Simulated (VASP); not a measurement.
Crystal: ZrTa.

```
Ta Zr
1.0
     3.25976    0.00000    0.00000
     0.00000    3.25976    0.00000
     0.00000    0.00000    3.25976
Ta Zr
1 1
Cartesian
  1.6299 1.6299 1.6299
  0.0000 0.0000 0.0000
```

The cell isn't the ideal one: Ru replaced by Zr, lengths x 1.055, strained and moved within the space group.

Base run:

| Property | Result |
| --- | --- |
| Program | VASP 6.6.1 |
| Functional | PBEsol |
| Potentials or basis | VASP PAW PBE potentials, release 64 (Ta_pv, Zr_sv) |
| Cutoff | 520 eV |
| k mesh | 14 × 14 × 14 |
| Occupations | gaussian, width 0.1 eV |
| Spin | no spin polarisation |

Its results: band gap on the k mesh none (metal or under the smearing width); pressure 21.3 GPa.

Q: The run is repeated on the same cell with these changes: k mesh from 14 × 14 × 14 to 6 × 6 × 6. What comes out?

A: Band gap on the k mesh none (metal or under the smearing width); pressure 22.1 GPa.

Caveats: so large a pressure means that the cell lies far from this level's equilibrium, or that cutoff or potentials fall short; the potentials were made for another functional, which shifts forces and pressure.

Not every run made on this cell is shown here.

Run times: of two timed runs behind this (PBEsol single point; inputs of 2 atoms), the shorter needed 6 s of wall time and the longer 20 s, on one MPI rank of Intel Xeon Platinum 8488C (Sapphire Rapids). Launch command: `mpirun -np 1 vasp_std > vasp.out`. The hosts were shared with other jobs, which can slow a run.
